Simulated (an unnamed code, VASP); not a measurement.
# Mg2Al2Se5: VASP beside the unnamed code, part 2 of 3

Aim: how closely do two programs agree when they are given the same cell, functional and k mesh? The structure shown is the end of the VASP relaxation below.

VASP 6.6.1 and the unnamed code.

So far: Starting point; VASP: relaxation, LDA.

**3. The unnamed code: single point, LDA**

Level of this step: the unnamed code beside VASP: Kohn-Sham DFT, plane waves, LDA (unnamed code).

The unnamed code runs on its default PAW (the set named soft_2) files.

The same cell, functional (in two slightly different forms), mesh and smearing now go to the unnamed code, which takes its cutoff from its data sets.

File input.yaml:

```yaml
crystal:
  lattice:
    - [3.88728642, 0.0, 0.0]
    - [-1.94364321, 3.36648879, 0.0]
    - [0.0, 0.0, 27.6849025]
  atoms:
    - { symbol: Se, position: [0.33333333, 0.66666667, 0.72556393] }
    - { symbol: Se, position: [0.66666667, 0.33333333, 0.60536484] }
    - { symbol: Se, position: [0.0, 0.0, 0.5] }
    - { symbol: Se, position: [0.33333333, 0.66666667, 0.39463516] }
    - { symbol: Se, position: [0.66666667, 0.33333333, 0.27443607] }
    - { symbol: Al, position: [0.66666667, 0.33333333, 0.68791197] }
    - { symbol: Al, position: [0.33333333, 0.66666667, 0.31208803] }
    - { symbol: Mg, position: [0.33333333, 0.66666667, 0.55611583] }
    - { symbol: Mg, position: [0.66666667, 0.33333333, 0.44388417] }
hamiltonian:
  xc: lda
  pseudopotentials: { kind: paw }
kpoints:
  mp_grid: { grid: [9, 9, 1] }
scf:
  occupations: { method: gaussian, width: 0.05 }
  n_extra_bands: 6
efield:
  axis: 3
  dipole_correction: true
  ramp_width: 0.04
output:
  forces: true
  eigenvalues: true
  write_density: true
  write_potential: true
  elf: true
  volumetric_format: npy
```

Run with:

```sh
$ dft run input.yaml --threads 4 --pin off --max-ram 9216MiB --backend cpu --events-out ev --progress --plain --runs-dir out
```

Numbers of over 12 decimals in the logs are rounded to 6 here.

Output:

```text
scf.n_extra_bands = 6 over 53 filled bands (N_el = 106.0): the run solves 59 bands
Engine: dft, x86_64-unknown-linux-gnu
Pseudopotentials: kind: paw
Pseudopotential: Se, paw, valence charge 16, recommended cutoff 420 eV (normal), Se.paw
Pseudopotential: Al, paw, valence charge 3, recommended cutoff 420 eV (normal), Al.paw
Pseudopotential: Mg, paw, valence charge 10, recommended cutoff 420 eV (normal), Mg.paw
Functional definition: SPW92
  exchange = slater_x
  correlation = pw_c
Crystal: 9 atoms, lattice volume = 362.299 Å³
Basis set: ecut = 420 eV, 7161 PW (Γ)
Bands: 59, of which v1, the nominal top of the filled ones, is band 53 counted from 1 (52 counted from 0)
Symmetry: 6 space group operations
k-points: 12 of 81 (time reversal used)
Non-local potential: Se, projectors of the file, l = 0: 2, l = 1: 2, l = 2: 3, l = 3: 1
Non-local potential: Al, projectors of the file, l = 0: 2, l = 1: 2, l = 2: 1
Non-local potential: Mg, projectors of the file, l = 0: 3, l = 1: 2, l = 2: 1
PAW form: soft (Blöchl's): semilocal exchange-correlation on the pseudo side does not see the compensation charge
PAW frozen core: Se, regenerated for the run's functional, and the local potential with it (the file was generated under x = pbe(κ = 0.804, μ = 0.219515), c = pbe(β = 0.066725))
PAW frozen core: Al, regenerated for the run's functional, and the local potential with it (the file was generated under x = pbe(κ = 0.804, μ = 0.219515), c = pbe(β = 0.066725))
PAW frozen core: Mg, regenerated for the run's functional, and the local potential with it (the file was generated under x = pbe(κ = 0.804, μ = 0.219515), c = pbe(β = 0.066725))
PAW one-centre angular grid: Se, 590 points (default); XC on 64 Gauss nodes
PAW one-centre angular grid: Al, 110 points (default); XC on 64 Gauss nodes
PAW one-centre angular grid: Mg, 110 points (default); XC on 64 Gauss nodes
Initial density: superposition of atomic densities (neutral atoms: chi_scale 0, normalization atom), corrected by the library's trained network
Initial wavefunctions: pseudopotential atomic-orbital guess
Functional: x = slater, c = lda
SCF iter   1: F=—  HF=-31754.396454 eV  |F-HF|=—  |Δ(HF+E_count)|=         —  Δρ=3.79e-3  dr2=1.11e-1  ethr=1.77e-3  p=0.000 e·Å  D=1.23e-13 V/Å  ΔV_dip=-0.00 eV  dr2_dipole=8.66e-10  V_vac-E_F(+/−)=4.75/4.75 eV  ⟨swp⟩=8.2  Hψ=2951  notcnv=0
efield: sawtooth ramp at fractional position 0.9800 (placed from the atoms, in the widest stretch of the axis that holds none; the zero of the levels goes with the place), width 0.0400; the density the first Hamiltonian is built on has a dipole p = 0.000 e·Å; the dipole correction subtracts the counter field D = 1.23e-13 V/Å, which shifts the + side's vacuum level by -0.00 eV against the − side's; the planar-averaged density in the ramp window peaks in size at 1.5e-5 e/Å³
preconditioner: auto → Resta (q_TF=auto, 2.223 Å⁻¹)  ε∞=3.0  [insulator: Δε(μ)=1.446 eV  Ē_g=8.764 eV  σ=0.050 eV  W_gap=1.00  n_scr=84 (ndim 8)  ℏωp=12.3 eV  f_vac=0.442  D(μ)=0.00/eV (n_scr^D=0)  ε∞_Penn≈3.0  vacuum switching on, ρ_ref=5.6e-3 e/Å³]
SCF iter   2: F=—  HF=-31754.373824 eV  |F-HF|=—  |Δ(HF+E_count)|=   2.26e-2  Δρ=1.92e-3  dr2=1.20e-2  ethr=1.04e-4  p=0.000 e·Å  D=4.96e-6 V/Å  ΔV_dip=-0.00 eV  dr2_dipole=2.24e-9  V_vac-E_F(+/−)=4.55/4.55 eV  ⟨swp⟩=2.8  Hψ=1074  notcnv=0  defer=18
SCF iter   3: F=—  HF=-31754.371850 eV  |F-HF|=—  |Δ(HF+E_count)|=   1.97e-3  Δρ=9.16e-4  dr2=2.89e-3  ethr=1.13e-5  p=-0.000 e·Å  D=-3.78e-6 V/Å  ΔV_dip=0.00 eV  dr2_dipole=8.15e-10  V_vac-E_F(+/−)=4.60/4.60 eV  ⟨swp⟩=2.0  Hψ=895  notcnv=0  defer=18
SCF iter   4: F=—  HF=-31754.371505 eV  |F-HF|=—  |Δ(HF+E_count)|=   3.45e-4  Δρ=2.06e-4  dr2=1.94e-4  ethr=2.73e-6  p=0.000 e·Å  D=3.33e-6 V/Å  ΔV_dip=-0.00 eV  dr2_dipole=9.56e-10  V_vac-E_F(+/−)=4.58/4.58 eV  ⟨swp⟩=2.0  Hψ=843  notcnv=0  defer=18
SCF iter   5: F=—  HF=-31754.371479 eV  |F-HF|=—  |Δ(HF+E_count)|=   2.65e-5  Δρ=4.40e-5  dr2=1.05e-5  ethr=1.83e-7  p=-0.000 e·Å  D=-4.18e-6 V/Å  ΔV_dip=0.00 eV  dr2_dipole=1.26e-9  V_vac-E_F(+/−)=4.59/4.59 eV  ⟨swp⟩=2.0  Hψ=1301  notcnv=0  defer=18
SCF iter   6: F=—  HF=-31754.371561 eV  |F-HF|=—  |Δ(HF+E_count)|=   8.24e-5  Δρ=1.73e-5  dr2=1.22e-6  ethr=9.92e-9  p=0.000 e·Å  D=2.42e-6 V/Å  ΔV_dip=-0.00 eV  dr2_dipole=4.74e-10  V_vac-E_F(+/−)=4.59/4.59 eV  ⟨swp⟩=2.0  Hψ=1320  notcnv=0  defer=18
SCF iter   7: F=—  HF=-31754.371562 eV  |F-HF|=—  |Δ(HF+E_count)|=   9.61e-7  Δρ=4.27e-6  dr2=1.19e-7  ethr=1.15e-9  p=-0.000 e·Å  D=-4.74e-6 V/Å  ΔV_dip=0.00 eV  dr2_dipole=1.68e-9  V_vac-E_F(+/−)=4.59/4.59 eV  ⟨swp⟩=2.0  Hψ=850  notcnv=0  defer=18
SCF iter   8: F=-31754.371562 eV  HF=-31754.371562 eV  |F-HF|=2.64e-9  |Δ(HF+E_count)|=   7.39e-8  Δρ=1.32e-6  dr2=1.71e-8  ethr=9.43e-11  p=0.000 e·Å  D=5.58e-6 V/Å  ΔV_dip=-0.00 eV  dr2_dipole=2.26e-9  V_vac-E_F(+/−)=4.59/4.59 eV  ⟨swp⟩=17.2  Hψ=5413  notcnv=0
SCF 1 converged in 8 iterations: F = -31754.371562 eV  dr2 = 1.71e-8
  greatest PAW one-centre occupation: 1.000 electrons in one spin orbital (limit 2), on the Mg atom at site 7 (counted from 0), in its partial waves of l = 0
WARN: The output density's exchange-correlation potential varies sharply where the density is thin. Do not read a vacuum level from v_tot or v_xc, or from such a field of the output density. On a cell that repeats whose density bears no net charge and no dipole along the vacuum's axis use v_es (v_loc + v_h of the components); under efield.dipole_correction with no amplitude use v_es + v_field, which holds any externa [...]
SCF converged after 8 iterations
Free energy (F): -31754.371562 eV
Harris-Foulkes:  -31754.371562 eV  (|F-HF|=2.64e-9)
Internal energy: -31754.371562 eV  (E = F + TS)
E sigma→0 (E₀):  -31754.371562 eV
Fermi energy:    2.044455 eV
Dipole field:    D = -0.000042 V/Å  (p = -0.000084 e·Å, saw-weighted, corrected)
Work function:   Φ+ = 4.5903 eV   Φ− = 4.5891 eV
Levels:          The Fermi level and band energies are counted from a zero that moves with the ramp; work functions are not
--- Per-component energies (eV) ---
  E_band       = -3206.776296
  E_kinetic    = 801.637123
  E_local      = -103560.128360  (includes V_loc(G=0)·N_el)
  E_nonlocal   = -2736.147276
  E_hartree    = 50956.150840
  E_xc         = -658.154875
  E_vxc        = -631.145711  (∫ρ·V_xc dr)
  E_paw        = -10561.370036  (= ΣΔE_a)
  E_vpaw       = 1006.683384  (= ΣTr[D̂ρ^β])
  E_aug_tail   = -0.002991  (compensation charges beyond the density's cutoff)
  E_efield     = 0.000000  (sawtooth field / dipole correction)
  E_vefield    = 0.000000  (∫n·V_field dr)
  E_ewald      = 33992.144810
  E_core_change = 11.499203  (= ΣΔE_core)
  E_smearing   = -0.000000  (= −TS)
  E_closure    = -0.000000  (closes the sum)
  Σ components = -31754.371562   (vs F -31754.371562, Δ=0.00e0)
--- Forces (eV/Å), atoms counted from 1 ---
  atom   1  Se     0.00000000    -0.00000000    -0.01526854
  atom   2  Se     0.00000000     0.00000000     0.05782317
  atom   3  Se     0.00000000     0.00000000     0.00003481
  atom   4  Se     0.00000000    -0.00000000    -0.05772615
  atom   5  Se     0.00000000     0.00000000     0.01529280
  atom   6  Al     0.00000000     0.00000000    -0.02092114
  atom   7  Al     0.00000000    -0.00000000     0.02085909
  atom   8  Mg     0.00000000    -0.00000000     0.00313431
  atom   9  Mg     0.00000000     0.00000000    -0.00319675
  max |Σ_I F_I| component: 3.16e-5 eV/Å
--- Band table (eV; the first three rows and the last of 12) ---
  k-point 0: bands = [... 49 lower, 1.1607, 1.1607, 1.4298, 1.4298, 2.6577, 2.8430, 4.7278, 5.4220, ... 2 higher]
  k-point 1: bands = [... 49 lower, 0.7849, 0.9618, 1.0698, 1.4073, 3.3650, 3.4854, 5.2386, 5.3435, ... 2 higher]
  k-point 2: bands = [... 49 lower, 0.3084, 0.6018, 0.8377, 1.2825, 3.7327, 3.8313, 5.1760, 5.2870, ... 2 higher]
  k-point 11: bands = [... 49 lower, -1.0241, -0.3004, -0.3003, 0.6098, 4.6335, 4.8178, 4.8178, 4.9598, ... 2 higher]
```

It took 5.6 s on 4 threads of Intel Xeon Platinum 8375C at 2.90GHz (Ice Lake), shared host; peak memory 0.89 GiB.

The column dr2 measures how far the density is from self-consistency, as an energy; F and HF (Harris–Foulkes) agree once it is small.

**4. Differences**

Known differences besides the potentials themselves: the two LDA forms differ slightly; the data sets hold 106 valence electrons in the unnamed code (default PAW (the set named soft_2) files) and 40 in VASP; the cutoff is 420 eV in the unnamed code and 300 eV in VASP (PREC = Normal); VASP's log shows a relativistic correction to its local exchange, the unnamed code's none. Total energies have different zeros and are not compared.

Both answers:

```csv
quantity,unnamed code,VASP,difference
gap on the k mesh (eV),1.228,1.237,-0.009
```

At this near-relaxed geometry the largest component of a force difference is 58 meV/Å. A gap on the mesh is an upper bound, since the band edges may lie between its points.

**5. Other set-ups**

Further runs change the set-up of one program: the unnamed code's method, potentials or start, or VASP's data sets, cutoff or form of LDA. The table gives the unnamed code less VASP for each quantity, since a change that brings one quantity closer may part another.

```csv
run,r.m.s. force difference (meV/Å),gap on the k mesh (eV)
as above,18,-0.0088
cores kept as stored,10,-5.3e-4
The unnamed code's larger PAW set (cutoff 1050 eV),16,-0.0012
norm-conserving potentials (cutoff 1170 eV),22,-0.027
```

Wall times of the further runs, in the table's order: the unnamed code 5.6 s, the unnamed code 33 s and the unnamed code 22 s, on 4 threads of Intel Xeon Platinum 8375C at 2.90GHz (Ice Lake), shared host.

**6. VASP: band structure, LDA**

Levels along a path test the potential and the projectors away from the mesh points.

File INCAR:

```
SYSTEM = Mg2Al2Se5
PREC = Normal
ENCUT = 300
EDIFF = 1E-06
NELM = 120
ISMEAR = 0
SIGMA = 0.05
LREAL = .FALSE.
ALGO = Fast
GGA = CA
NBANDS = 42
LORBIT = 11
LWAVE = .TRUE.
LCHARG = .TRUE.
IDIPOL = 3
LDIPOL = .TRUE.
DIPOL = 0.5 0.5 0.5
LVHAR = .TRUE.
LVACPOTAV = .TRUE.
LELF = .TRUE.
NEDOS = 1500
```

File POSCAR:

```
Mg2Al2Se5
1.0
    3.8872864200      0.0000000000      0.0000000000
   -1.9436432100      3.3664887910      0.0000000000
    0.0000000000      0.0000000000     27.6849024961
Se Al Mg
5 2 2
Direct
    0.3333333330      0.6666666670      0.7255639326
    0.6666666670      0.3333333330      0.6053648442
    0.0000000000      0.0000000000      0.5000000000
    0.3333333330      0.6666666670      0.3946351558
    0.6666666670      0.3333333330      0.2744360674
    0.6666666670      0.3333333330      0.6879119663
    0.3333333330      0.6666666670      0.3120880337
    0.3333333330      0.6666666670      0.5561158290
    0.6666666670      0.3333333330      0.4438841710
```

File KPOINTS:

```
Automatic mesh
0
Gamma
9 9 1
0 0 0
```

File KPOINTS_OPT:

```
Line mode
14
Line-mode
Reciprocal
  0.00000000   0.00000000   0.00000000 GAMMA
  0.50000000   0.00000000   0.00000000 M

  0.50000000   0.00000000   0.00000000 M
  0.33333333   0.33333333   0.00000000 K

  0.33333333   0.33333333   0.00000000 K
  0.00000000   0.00000000   0.00000000 GAMMA
```

Potentials, in the order of the species: Se, Al and Mg (LDA family, release 64).

Run with:

```sh
$ mpirun -np 4 vasp_std
```

Output:

```text
[banner, memory and clock lines left out]
running    4 mpi-ranks, on    1 nodes
[...]
LDA part: xc-table for (Slater(with rela. corr.)+CA(PZ))
 , standard interpolation
|                                                                             |
|           W    W    AA    RRRRR   N    N  II  N    N   GGGG   !!!           |
|           W    W   A  A   R    R  NN   N  II  NN   N  G    G  !!!           |
|           W    W  A    A  R    R  N N  N  II  N N  N  G       !!!           |
|           W WW W  AAAAAA  RRRRR   N  N N  II  N  N N  G  GGG   !            |
|           WW  WW  A    A  R   R   N   NN  II  N   NN  G    G                |
|           W    W  A    A  R    R  N    N  II  N    N   GGGG   !!!           |
|                                                                             |
|     The number of bands has been changed from the values supplied in        |
|     The orbitals not found in the WAVECAR file will be initialized with     |
|     random numbers, which is usually adequate. For correlated               |
[...]
1 F= -.41987152E+02 E0= -.41987152E+02  d E =-.127831E-11
 Start KPOINTS_OPT (optional k-point list driver)
k-point batch [1-12\42]
       N       E                     dE             ncg
DAV:   1    -0.232730631153E+03   -0.42666E+04     1056
DAV:   2    -0.235407205789E+04   -0.21213E+04     1368
DAV:   3    -0.259520258755E+04   -0.24113E+03     1368
DAV:   4    -0.260077411704E+04   -0.55715E+01     1344
DAV:   5    -0.260088477355E+04   -0.11066E+00     1356
DAV:   6    -0.260088834134E+04   -0.35678E-02     1400
DAV:   7    -0.260088848915E+04   -0.14782E-03     1396
DAV:   8    -0.260088849520E+04   -0.60410E-05     1272
DAV:   9    -0.260088849531E+04   -0.11276E-06      892
[...]
k-point batch [37-42\42]
       N       E                     dE             ncg
DAV:   1     0.438115911033E+04   -0.62673E+03      528
DAV:   2     0.328427166473E+04   -0.10969E+04      696
DAV:   3     0.315699367578E+04   -0.12728E+03      656
DAV:   4     0.315416998330E+04   -0.28237E+01      656
DAV:   5     0.315411141744E+04   -0.58566E-01      720
DAV:   6     0.315410950846E+04   -0.19090E-02      712
DAV:   7     0.315410945389E+04   -0.54568E-04      728
DAV:   8     0.315410945093E+04   -0.29668E-05      608
DAV:   9     0.315410945088E+04   -0.44522E-07      440
 writing wavefunctions
```

Hardware: 4 MPI ranks of AMD EPYC 9R45 (Zen 5), shared host.

From OUTCAR (step 6):

```text
  Total       -2.3845584     -2.3845584      0.0024702     -0.0000000      0.0000000      0.0000000
  in kB      -10.5451274    -10.5451274      0.0109238     -0.0000000      0.0000000      0.0000000
  external PRESSURE =      -7.0264436 kB  Pullay stress =       0.0000000 kB

 POSITION                                       TOTAL-FORCE (eV/Angst)
 -----------------------------------------------------------------------------------
     -0.00000      2.24433     20.08717        -0.000000      0.000000      0.000908
      1.94364      1.12216     16.75947        -0.000000     -0.000000      0.001724
      0.00000      0.00000     13.84245        -0.000000      0.000000      0.000000
     -0.00000      2.24433     10.92544        -0.000000      0.000000     -0.001724
      1.94364      1.12216      7.59774         0.000000     -0.000000     -0.000908
      1.94364      1.12216     19.04478        -0.000000     -0.000000      0.001628
     -0.00000      2.24433      8.64013         0.000000      0.000000     -0.001628
     -0.00000      2.24433     15.39601        -0.000000     -0.000000     -0.000395
      1.94364      1.12216     12.28889         0.000000      0.000000      0.000395
 -----------------------------------------------------------------------------------
    total drift:                                0.000000      0.000000     -0.000000

  FREE ENERGIE OF THE ION-ELECTRON SYSTEM (eV)
  ---------------------------------------------------
  free  energy   TOTEN  =       -41.9871520007 eV

  energy  without entropy=      -41.9871520007  energy(sigma->0) =      -41.98715200

[... 1 part as in an earlier step ...]

[... 2 further parts left out ...]
[key lines of the parts left out:]
E-fermi :  -0.2008
```

(Continued in part 3 of 3.)

[Lines on the potential files, build, host, timing and source positions are cut from VASP's logs without a mark.]

[Logs are printed without paths, hosts, clocks, repeated set-up lines and the standing remarks that a program may print on its own settings, such as how far it seeks lower states.]

[Hosts, paths, dates, database ids (printed as entryN), source tags and the programs' standing remarks are cut or masked in the printed files.]
